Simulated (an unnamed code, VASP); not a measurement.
**AlAs: VASP beside the unnamed code**

Wanted: the spread between two codes on one cell, functional and k mesh. The cell is taken from a series of runs on this material, whose earlier steps may have relaxed, scaled, displaced or heated it; both programs get it as it stands.

Program: the unnamed code. Level of theory: plane waves, with VASP 6.6.1 beside it; LDA. Results are calculated unless marked as measured.

## (1) Set-up

Symmetry: F-43m, No. 216, cubic system. The conventional cell has a = 5.629 Å, b = 5.629 Å, c = 5.629 Å, α = 90.00°, β = 90.00°, γ = 90.00°. Al has 4 As at 2.44 Å nearest. As has 4 Al at 2.44 Å nearest. Farther neighbours are not listed.

Coordinates:

```cif
data_structure
_symmetry_space_group_name_H-M 'F-43m'
_symmetry_Int_Tables_number 216
_cell_length_a 5.6289
_cell_length_b 5.6289
_cell_length_c 5.6289
_cell_angle_alpha 90.000
_cell_angle_beta 90.000
_cell_angle_gamma 90.000
_cell_volume 178.35
loop_
_atom_site_label
_atom_site_type_symbol
_atom_site_symmetry_multiplicity
_atom_site_Wyckoff_symbol
_atom_site_fract_x
_atom_site_fract_y
_atom_site_fract_z
_atom_site_occupancy
Al1 Al 4 a 0.00000 0.00000 0.00000 1
As1 As 4 c 0.25000 0.25000 0.25000 1
```

## (2) VASP: zone-centre phonons, LDA

Second derivatives magnify differences that forces hide, and they need a tight electronic threshold.

Lines of VASP's logs that name or quote its potential files are left out.

INCAR

```
SYSTEM = AlAs
PREC = Accurate
ENCUT = 500
EDIFF = 1E-08
NELM = 120
ISMEAR = -1
SIGMA = 0.03
LREAL = .FALSE.
ALGO = Normal
GGA = CA
NELECT = 8.044587
NBANDS = 10
LORBIT = 11
LWAVE = .FALSE.
LCHARG = .FALSE.
ISIF = 2
IBRION = 8
LASPH = .TRUE.
GGA_COMPAT = .FALSE.
KPAR = 2
```

POSCAR

```
AlAs
1.0
    0.0000000000      2.8144367009      2.8144367009
    2.8144367009      0.0000000000      2.8144367009
    2.8144367009      2.8144367009      0.0000000000
Al As
1 1
Direct
    0.0000000000      0.0000000000      0.0000000000
    0.7500000000      0.7500000000      0.7500000000
```

KPOINTS

```
Automatic mesh
0
Gamma
29 29 29
0 0 0
```

PAW data sets: Al and As (LDA family, release 64).

Command:

```console
$ mpirun -np 2 vasp_std
```

Numbers of over 12 decimals in the logs are rounded to 6 here.

The log of the run:

```text
[banner, memory and clock lines left out]
running    2 mpi-ranks, on    1 nodes
 distrk:  each k-point on    1 cores,    2 groups
 distr:  one band on    1 cores,    1 groups

 POSCAR found type information on POSCAR AlAs
 POSCAR found :  2 types and       2 ions
 LDA part: xc-table for (Slater(with rela. corr.)+CA(PZ))
 , standard interpolation
 POSCAR, INCAR and KPOINTS ok, starting setup
 FFT: planning ... GRIDC
 FFT: planning ... GRID_SOFT
 FFT: planning ... GRID
 WAVECAR not read
 entering main loop
       N       E                     dE             d eps       ncg     rms          rms(c)
DAV:   1     0.133196597911E+02    0.13320E+02   -0.29937E+03 13688   0.585E+02
DAV:   2    -0.966813273848E+01   -0.22988E+02   -0.21950E+02 17748   0.895E+01
DAV:   3    -0.105882988030E+02   -0.92017E+00   -0.91868E+00 16814   0.189E+01
DAV:   4    -0.105945410810E+02   -0.62423E-02   -0.62418E-02 16096   0.183E+00
DAV:   5    -0.105946151066E+02   -0.74026E-04   -0.74025E-04 16270   0.193E-01BRMIX: very serious problems
 the old and the new charge density differ
 old charge density:     8.00000 new    8.04459
BRMIX: very serious problems
 the old and the new charge density differ
 old charge density:     8.00000 new    8.04459
    0.342E+00
DAV:   6    -0.103318204826E+02    0.26279E+00   -0.43451E-01 14656   0.257E+00    0.193E+00
DAV:   7    -0.102751079214E+02    0.56713E-01   -0.18583E-01 16368   0.178E+00    0.672E-01
DAV:   8    -0.102714883202E+02    0.36196E-02   -0.12632E-02 14630   0.559E-01    0.922E-02
DAV:   9    -0.102714602233E+02    0.28097E-04   -0.62313E-04 15176   0.140E-01    0.403E-02
DAV:  10    -0.102714694909E+02   -0.92676E-05   -0.25470E-05 15216   0.289E-02    0.135E-02
DAV:  11    -0.102714708243E+02   -0.13334E-05   -0.23276E-06 16298   0.845E-03    0.579E-03
DAV:  12    -0.102714705330E+02    0.29127E-06   -0.12963E-06 14710   0.466E-03    0.954E-04
DAV:  13    -0.102714705356E+02   -0.26163E-08   -0.42534E-08 15468   0.132E-03
   1 F= -.10271471E+02 E0= -.10271179E+02  d E =-.583030E-03
 Linear response reoptimize wavefunctions to high precision
DAV:   1    -0.102714705353E+02    0.34822E-09   -0.23362E-09 15002   0.252E-04
DAV:   2    -0.102714705353E+02   -0.72760E-11   -0.26070E-11  7474   0.381E-05
 Linear response DOF=           2
 Linear response progress:
  Degree of freedom:   1/  2
       N       E                     dE             d eps       ncg     rms          rms(c)
RMM:   1    -0.713133515986E-02   -0.71313E-02    0.39853E-04160010   0.544E-01
RMM:   2    -0.599108292327E-02    0.11403E-02   -0.50156E-04104434   0.135E-01    0.485E-02
RMM:   3    -0.593969625024E-02    0.51387E-04   -0.12650E-05112024   0.252E-02    0.293E-02
RMM:   4    -0.591800182044E-02    0.21694E-04   -0.11786E-05109707   0.203E-02    0.251E-03
RMM:   5    -0.590943754139E-02    0.85643E-05   -0.20533E-07115563   0.307E-03    0.641E-04
RMM:   6    -0.590666505706E-02    0.27725E-05   -0.33663E-08115119   0.827E-04    0.225E-04
RMM:   7    -0.590625372092E-02    0.41134E-06   -0.78502E-08116293   0.224E-04    0.460E-05
RMM:   8    -0.590618247193E-02    0.71249E-07   -0.47933E-09117462   0.434E-05    0.183E-05
RMM:   9    -0.590618989992E-02   -0.74280E-08   -0.28366E-09118681   0.163E-05    0.230E-06
 first order change of Fermi-energy   0.10195E-04
 force on displaced ion       1 direction 1 :  -9.261   0.000   0.000
 Linear response progress:
  Degree of freedom:   2/  2
       N       E                     dE             d eps       ncg     rms          rms(c)
RMM:   1    -0.460710472441E-01   -0.46071E-01    0.85088E-02156186   0.118E+00
RMM:   2    -0.461452888197E-01   -0.74242E-04   -0.94005E-04107872   0.201E-01    0.876E-02
RMM:   3    -0.462949135588E-01   -0.14962E-03   -0.84121E-05111112   0.446E-02    0.494E-02
RMM:   4    -0.466661741283E-01   -0.37126E-03   -0.69982E-05109098   0.394E-02    0.641E-03
RMM:   5    -0.466592987584E-01    0.68754E-05   -0.28448E-06114480   0.789E-03    0.221E-03
RMM:   6    -0.466542999826E-01    0.49988E-05   -0.38038E-08117801   0.113E-03    0.129E-03
RMM:   7    -0.466514000315E-01    0.29000E-05   -0.17087E-08117086   0.344E-04    0.202E-04
RMM:   8    -0.466512673946E-01    0.13264E-06   -0.69667E-09119364   0.789E-05    0.163E-05
RMM:   9    -0.466512684360E-01   -0.10414E-08    0.38046E-09120269   0.226E-05    0.314E-06
 first order change of Fermi-energy   0.16911E-05
 force on displaced ion       2 direction 1 :  -9.263   0.000   0.000
 Linear response finished
```

OUTCAR, selected parts (step 2):

```text
NELECT = 8.044587

 ion  position               nearest neighbor table
   1  0.000  0.000  0.000-   2 2.44   2 2.44   2 2.44   2 2.44
   2  0.750  0.750  0.750-   1 2.44   1 2.44   1 2.44   1 2.44

  LATTYP: Found a face centered cubic cell.
 ALAT       =     5.6288734018

 Subroutine GETGRP returns: Found 24 space group operations
 (whereof 24 operations were pure point group operations)

The static configuration has the point symmetry T_d .

 Found    680 irreducible k-points:

   k-points           NKPTS =    680   k-points in BZ     NKDIM =    680   number of bands    NBANDS=     10

   dimension x,y,z NGX =    30 NGY =   30 NGZ =   30
   dimension x,y,z NGXF=    60 NGYF=   60 NGZF=   60

   ENCUT  =  500.0 eV  36.75 Ry    6.06 a.u.   7.26  7.26  7.26*2*pi/ulx,y,z

 k-points in reciprocal lattice and weights: Automatic mesh
   0.00000000  0.00000000  0.00000000       0.000
   0.03448276  0.00000000  0.00000000       0.000
   0.06896552  0.00000000  0.00000000       0.000
   0.10344828  0.00000000  0.00000000       0.000
   0.13793103  0.00000000  0.00000000       0.000
   0.17241379  0.00000000  0.00000000       0.000
   0.20689655  0.00000000  0.00000000       0.000
   0.24137931  0.00000000  0.00000000       0.000
   0.27586207  0.00000000  0.00000000       0.000
[...]
-0.27586207  0.48275862  0.20689655       0.001
  -0.27586207  0.48275862  0.24137931       0.001

 average (electrostatic) potential at core
       1 -74.2164       2 -52.8745

  Total        0.4309287      0.4309287      0.4309287      0.0000000      0.0000000      0.0000000
  in kB       15.4850130     15.4850130     15.4850130      0.0000000      0.0000000      0.0000000
  external PRESSURE =      15.4850130 kB  Pullay stress =       0.0000000 kB

  energy-cutoff  :      500.00
  volume of cell :       44.59
      direct lattice vectors                 reciprocal lattice vectors
     0.000000000  2.814436701  2.814436701    -0.177655443  0.177655443  0.177655443
     2.814436701  0.000000000  2.814436701     0.177655443 -0.177655443  0.177655443
     2.814436701  2.814436701  0.000000000     0.177655443  0.177655443 -0.177655443

 POSITION                                       TOTAL-FORCE (eV/Angst)
 -----------------------------------------------------------------------------------
      0.00000      0.00000      0.00000        -0.000000     -0.000000      0.000000
      4.22166      4.22166      4.22166         0.000000      0.000000     -0.000000
 -----------------------------------------------------------------------------------
    total drift:                               -0.000000     -0.000000     -0.000000

 Eigenvectors and eigenvalues of the dynamical matrix
 ----------------------------------------------------

   1 f  =   10.682017 THz    67.117095 2PiTHz  356.313748 cm-1    44.177254 meV
             X         Y         Z           dx          dy          dz
      0.000000  0.000000  0.000000    -0.857436    0.000000    0.000000
      4.221655  4.221655  4.221655     0.514591    0.000000    0.000000

   2 f  =   10.682017 THz    67.117095 2PiTHz  356.313748 cm-1    44.177254 meV
             X         Y         Z           dx          dy          dz
      0.000000  0.000000  0.000000     0.000000    0.857436    0.000000
      4.221655  4.221655  4.221655     0.000000   -0.514591    0.000000

   3 f  =   10.682017 THz    67.117095 2PiTHz  356.313748 cm-1    44.177254 meV
             X         Y         Z           dx          dy          dz
      0.000000  0.000000  0.000000     0.000000    0.000000   -0.857436
      4.221655  4.221655  4.221655     0.000000    0.000000    0.514591

   4 f/i=    0.000388 THz     0.002440 2PiTHz    0.012954 cm-1     0.001606 meV
             X         Y         Z           dx          dy          dz
      0.000000  0.000000  0.000000     0.514591    0.000000    0.000000
      4.221655  4.221655  4.221655     0.857436    0.000000    0.000000

   5 f/i=    0.000388 THz     0.002440 2PiTHz    0.012954 cm-1     0.001606 meV
             X         Y         Z           dx          dy          dz
      0.000000  0.000000  0.000000     0.000000    0.502451   -0.111113
      4.221655  4.221655  4.221655     0.000000    0.837209   -0.185142

   6 f/i=    0.000388 THz     0.002440 2PiTHz    0.012954 cm-1     0.001606 meV
             X         Y         Z           dx          dy          dz
      0.000000  0.000000  0.000000     0.000000    0.111113    0.502451
      4.221655  4.221655  4.221655     0.000000    0.185142    0.837209

 ELASTIC MODULI CONTR FROM IONIC RELAXATION (kBar)
 Direction    XX          YY          ZZ          XY          YZ          ZX
 --------------------------------------------------------------------------------
 XX          -0.0000     -0.0000     -0.0000     -0.0000     -0.0000     -0.0000
 YY          -0.0000     -0.0000     -0.0000     -0.0000     -0.0000      0.0000
 ZZ          -0.0000     -0.0000     -0.0000     -0.0000     -0.0000     -0.0000
 XY          -0.0000     -0.0000     -0.0000   -287.1352      0.0000      0.0000
 YZ          -0.0000     -0.0000     -0.0000      0.0000   -287.1352     -0.0000
 ZX          -0.0000      0.0000     -0.0000      0.0000     -0.0000   -287.1352
 --------------------------------------------------------------------------------
```

The cell is charged against a uniform background.

## (3) the unnamed code: zone-centre phonons, LDA

The unnamed code runs on its PAW soft_1 files.

The same cell, functional (in two slightly different forms), mesh and smearing now go to the unnamed code, which takes its cutoff from its data sets.

input.yaml

```yaml
crystal:
  lattice:
    - [0.0, 2.8144367009, 2.8144367009]
    - [2.8144367009, 0.0, 2.8144367009]
    - [2.8144367009, 2.8144367009, 0.0]
  atoms:
    - { symbol: Al, position: [0.0, 0.0, 0.0] }
    - { symbol: As, position: [0.75, 0.75, 0.75] }
total_charge: -0.044587
kpoints:
  mp_grid: { grid: [29, 29, 29] }
hamiltonian:
  xc: lda
  pseudopotentials: { kind: paw, paw: { folder: soft_1 }, xc_functional: pbe }
scf:
  occupations: { method: fermi_dirac, width: 0.03 }
output:
  eigenvalues: true
phonons:
  method: dfpt
```

Command:

```console
$ dft run input.yaml --threads 8 --pin off --max-ram 16384MiB --backend cpu --events-out ev --progress --plain --runs-dir out
```

The log of the run:

```text
zone centre: on kpoints.mp_grid the ground state, and the responses unless they are solved on pairs of k-points, stand on 1800 of the mesh's 24389 k-points, reduced under 8 symmetry operations, with k and −k counted as one. Each operation leaves every solved displacement unchanged or reverses it
Engine: dft, aarch64-unknown-linux-gnu
Pseudopotentials: kind: paw
Pseudopotential: Al, paw, valence charge 3, recommended cutoff 420 eV (normal), soft_1/Al.paw
Pseudopotential: As, paw, valence charge 15, recommended cutoff 420 eV (normal), soft_1/As.paw
Functional definition: SPW92
  exchange = slater_x
  correlation = pw_c
Crystal: 2 atoms, lattice volume = 44.587 Å³
Basis set: ecut = 420 eV, 893 PW (Γ), exchange–correlation on 54×54×54 points (8 copies of the dense FFT grid, shifted against one another)
Bands: 14, of which v1, the nominal top of the filled ones, is band 9 counted from 1 (8 counted from 0)
Symmetry: 24 space group operations
k-points: 1800 of 24389 (irreducible under 8 space group operations, time reversal used)
Non-local potential: Al, projectors of the file, l = 0: 2, l = 1: 2, l = 2: 1
Non-local potential: As, projectors of the file, l = 0: 2, l = 1: 2, l = 2: 3, l = 3: 1
PAW form: soft (Blöchl's): semilocal exchange-correlation on the pseudo side does not see the compensation charge
PAW frozen core: Al, regenerated for the run's functional, and the local potential with it (the file was generated under x = pbe(κ = 0.804, μ = 0.219515), c = pbe(β = 0.066725))
PAW frozen core: As, regenerated for the run's functional, and the local potential with it (the file was generated under x = pbe(κ = 0.804, μ = 0.219515), c = pbe(β = 0.066725))
PAW one-centre angular grid: Al, 110 points (default); XC on 64 Gauss nodes
PAW one-centre angular grid: As, 590 points (default); XC on 64 Gauss nodes
Initial density: superposition of atomic densities (chi_scale 0.1, normalization cell, long waves kept (reshape's long-wave potential 0.00 eV rms))
Initial wavefunctions: pseudopotential atomic-orbital guess
Functional: x = slater, c = lda
SCF iter   1: F=—  HF=-5287.372503 eV  |F-HF|=—  |Δ(HF+E_count)|=         —  Δρ=3.72e-2  dr2=6.28e-1  ethr=3.10e-3  ⟨swp⟩=6.0  Hψ=155723  notcnv=0
preconditioner: auto → Kerker (q_TF=auto, 2.346 Å⁻¹)  [metal: Δε(μ)=0.015 eV  Ē_g=10.915 eV  σ=0.030 eV  W_gap=0.12  n_scr=14 (ndim 8)  ℏωp=15.8 eV  f_vac=0.000  D(μ)=0.21/eV (n_scr^D=0)]
SCF iter   2: F=—  HF=-5287.240860 eV  |F-HF|=—  |Δ(HF+E_count)|=   1.32e-1  Δρ=2.33e-2  dr2=2.61e-1  ethr=3.10e-3  ⟨swp⟩=2.0  Hψ=47038  notcnv=0  defer=1265
SCF iter   3: F=—  HF=-5287.159416 eV  |F-HF|=—  |Δ(HF+E_count)|=   8.14e-2  Δρ=3.55e-3  dr2=7.08e-3  ethr=1.45e-3  ⟨swp⟩=3.0  Hψ=41650  notcnv=0  defer=1296
SCF iter   4: F=—  HF=-5287.156515 eV  |F-HF|=—  |Δ(HF+E_count)|=   2.90e-3  Δρ=2.09e-3  dr2=2.42e-3  ethr=3.92e-5  ⟨swp⟩=2.0  Hψ=49513  notcnv=0  defer=1299
SCF iter   5: F=—  HF=-5287.156660 eV  |F-HF|=—  |Δ(HF+E_count)|=   1.45e-4  Δρ=5.96e-4  dr2=2.91e-4  ethr=1.34e-5  ⟨swp⟩=2.0  Hψ=31450  notcnv=0  defer=1299
SCF iter   6: F=—  HF=-5287.156671 eV  |F-HF|=—  |Δ(HF+E_count)|=   1.10e-5  Δρ=9.92e-5  dr2=6.16e-6  ethr=1.61e-6  ⟨swp⟩=2.3  Hψ=34683  notcnv=0  defer=1299
SCF iter   7: F=—  HF=-5287.156671 eV  |F-HF|=—  |Δ(HF+E_count)|=   1.07e-8  Δρ=1.56e-5  dr2=1.38e-7  ethr=3.41e-8  ⟨swp⟩=2.8  Hψ=35037  notcnv=0  defer=1299
SCF iter   8: F=—  HF=-5287.156671 eV  |F-HF|=—  |Δ(HF+E_count)|=   1.91e-8  Δρ=4.20e-6  dr2=1.49e-8  ethr=7.66e-10  ⟨swp⟩=2.0  Hψ=35060  notcnv=0  defer=1299
SCF iter   9: F=—  HF=-5287.156671 eV  |F-HF|=—  |Δ(HF+E_count)|=   1.74e-9  Δρ=1.18e-6  dr2=1.19e-9  ethr=8.26e-11  ⟨swp⟩=2.0  Hψ=40149  notcnv=0  defer=1299
SCF iter  10: F=—  HF=-5287.156671 eV  |F-HF|=—  |Δ(HF+E_count)|=  1.04e-10  Δρ=2.06e-7  dr2=2.50e-11  ethr=6.60e-12  ⟨swp⟩=2.0  Hψ=39685  notcnv=0  defer=1299
SCF iter  11: F=-5287.156671 eV  HF=-5287.156671 eV  |F-HF|=0.00e0  |Δ(HF+E_count)|=  1.09e-11  Δρ=3.08e-8  dr2=3.16e-13  ethr=1.00e-12  ⟨swp⟩=8.7  Hψ=118427  notcnv=0
SCF 1 converged in 11 iterations: F = -5287.156671 eV  dr2 = 3.16e-13
  greatest PAW one-centre occupation: 0.999 electrons in one spin orbital (limit 2), on the As atom at site 1 (counted from 0), in its partial waves of l = 2
DFPT response loops at Γ: preconditioner auto → Kerker (q_TF=auto, 2.346 Å⁻¹) (partly filled bands, converged f_vac=0.000); β = 1.00, the filter's whole step (`scf.mixing.beta` (0.50) is not read by the response loops under this deck's `scf.mixing.preconditioner`; to damp them name `kerker` or `kerker_dos`, under which they read `scf.mixing.beta`, and type it under 1.00, their step now; both keys bind the ground state too); Broyden in place of MSR1
SCF converged after 11 iterations
Free energy (F): -5287.156671 eV
Harris-Foulkes:  -5287.156671 eV  (|F-HF|=0.00e0)
Internal energy: -5287.156089 eV  (E = F + TS)
E sigma→0 (E₀):  -5287.156380 eV
Entropy (-TS):   -0.000582 eV (-0.291 meV/atom)
Fermi energy:    7.751344 eV
--- Per-component energies (eV) ---
  E_band       = -274.371291
  E_kinetic    = 122.244909
  E_local      = -2373.133230  (includes V_loc(G=0)·N_el)
  E_nonlocal   = -378.827395
  E_hartree    = 1291.035801
  E_xc         = -108.373928
  E_vxc        = -104.472648  (∫ρ·V_xc dr)
  E_paw        = -2377.636874  (= ΣΔE_a)
  E_vpaw       = -122.254520  (= ΣTr[D̂ρ^β])
  E_aug_tail   = -0.000017  (compensation charges beyond the density's cutoff)
  E_ewald      = -1464.596301
  E_core_change = 2.130946  (= ΣΔE_core)
  E_smearing   = -0.000582  (= −TS)
  E_closure    = 0.000000  (closes the sum)
  E_deformation_potential = -0.575194  (in the stress; not in F)
  Σ components = -5287.156671   (vs F -5287.156671, Δ=0.00e0)
--- Band table (eV; the first three rows and the last of 1800) ---
  k-point 0: bands = [... 5 lower, -5.9815, 6.0225, 6.0225, 6.0225, 8.0046, 10.3217, 10.3217, 10.3217, ... 1 higher]
  k-point 1: bands = [... 5 lower, -5.9695, 5.8465, 6.0086, 6.0086, 8.1432, 10.3304, 10.3469, 10.3469, ... 1 higher]
  k-point 2: bands = [... 5 lower, -5.9338, 5.4287, 5.9687, 5.9687, 8.4317, 10.3803, 10.4189, 10.4189, ... 1 higher]
  k-point 1799: bands = [... 5 lower, -3.9557, 0.8920, 2.7517, 3.1752, 10.2464, 11.5568, 11.6881, 12.2337, ... 1 higher]
--- Phonons (Γ-DFPT): 2 representative perturbations + reference, on 1800 of 24389 k-points (Σ response iterations 7) ---
  k mesh reduced under 8 symmetry operations, with k and −k counted as one. Each operation leaves every solved displacement unchanged or reverses it
  ASR residual: 8.839e-6 → 0.000e0 eV/Å²; symmetrization residual: 1.506e-6 eV/Å²
  ASR residual per site (eV/Å²): 4.95e-6 8.84e-6
  Γ frequencies (cm⁻¹): 0.00 0.00 0.00 353.73 353.73 353.73
  non-analytic LO–TO correction: not included (Born effective charges unavailable; polar crystals: no LO–TO splitting at Γ)
```

Wall time 54 s (8 threads of Arm Neoverse V2, shared host); peak memory 3 GiB.

## (4) Differences

Known differences besides the potentials themselves: the two LDA forms differ slightly; the cutoff is 420 eV in the unnamed code and 500 eV in VASP; VASP's log shows a relativistic correction to its local exchange, the unnamed code's none. Total energies have different zeros and are not compared.

The two programs side by side:

```tsv
quantity	unnamed code	VASP	difference
optical mode 1 to 3 (cm⁻¹)	353.7	356.3	-0.73 %
```

Modes are paired by rising frequency, not by their patterns, so a pair may set unlike modes beside each other; they are those without the splitting of longitudinal modes. The cell carries a charge of -0.044587 e against a uniform background, so its pressure also hangs on how the neutralising background is counted, and in a defect's cell a gap may be the spacing between its levels.

## (5) Outcome

```
r.m.s. difference of the optical zone-centre modes, each program's sorted by frequency (zone-centre phonons, LDA) : 2.6 cm⁻¹
difference in optical mode 1 to 3 (zone-centre phonons, LDA)                                                      : -0.7 %
```

In words: The r.m.s. difference of the optical zone-centre modes, each program's sorted by frequency is 2.6 cm⁻¹ (zone-centre phonons, LDA). The data sets hold unlike numbers of valence electrons (18.0446 in the unnamed code and 8.0446 in VASP), so part of the differences may come from the potentials. Among the rows given in per cent, the largest difference of the zone-centre phonons, LDA pair is in optical mode 1 to 3, -0.7 %. How closely two codes agree says nothing of how well the functional describes the real material.

[Lines on the potential files, build, host, timing and source positions are cut from VASP's logs without a mark.]

[Logs are printed without paths, hosts, clocks, repeated set-up lines and the standing remarks that a program may print on its own settings, such as how far it seeks lower states.]

[Hosts, paths, dates, database ids (printed as entryN), source tags and the programs' standing remarks are cut or masked in the printed files.]

[VASP runs that did not converge can be left out without a line of their own.]
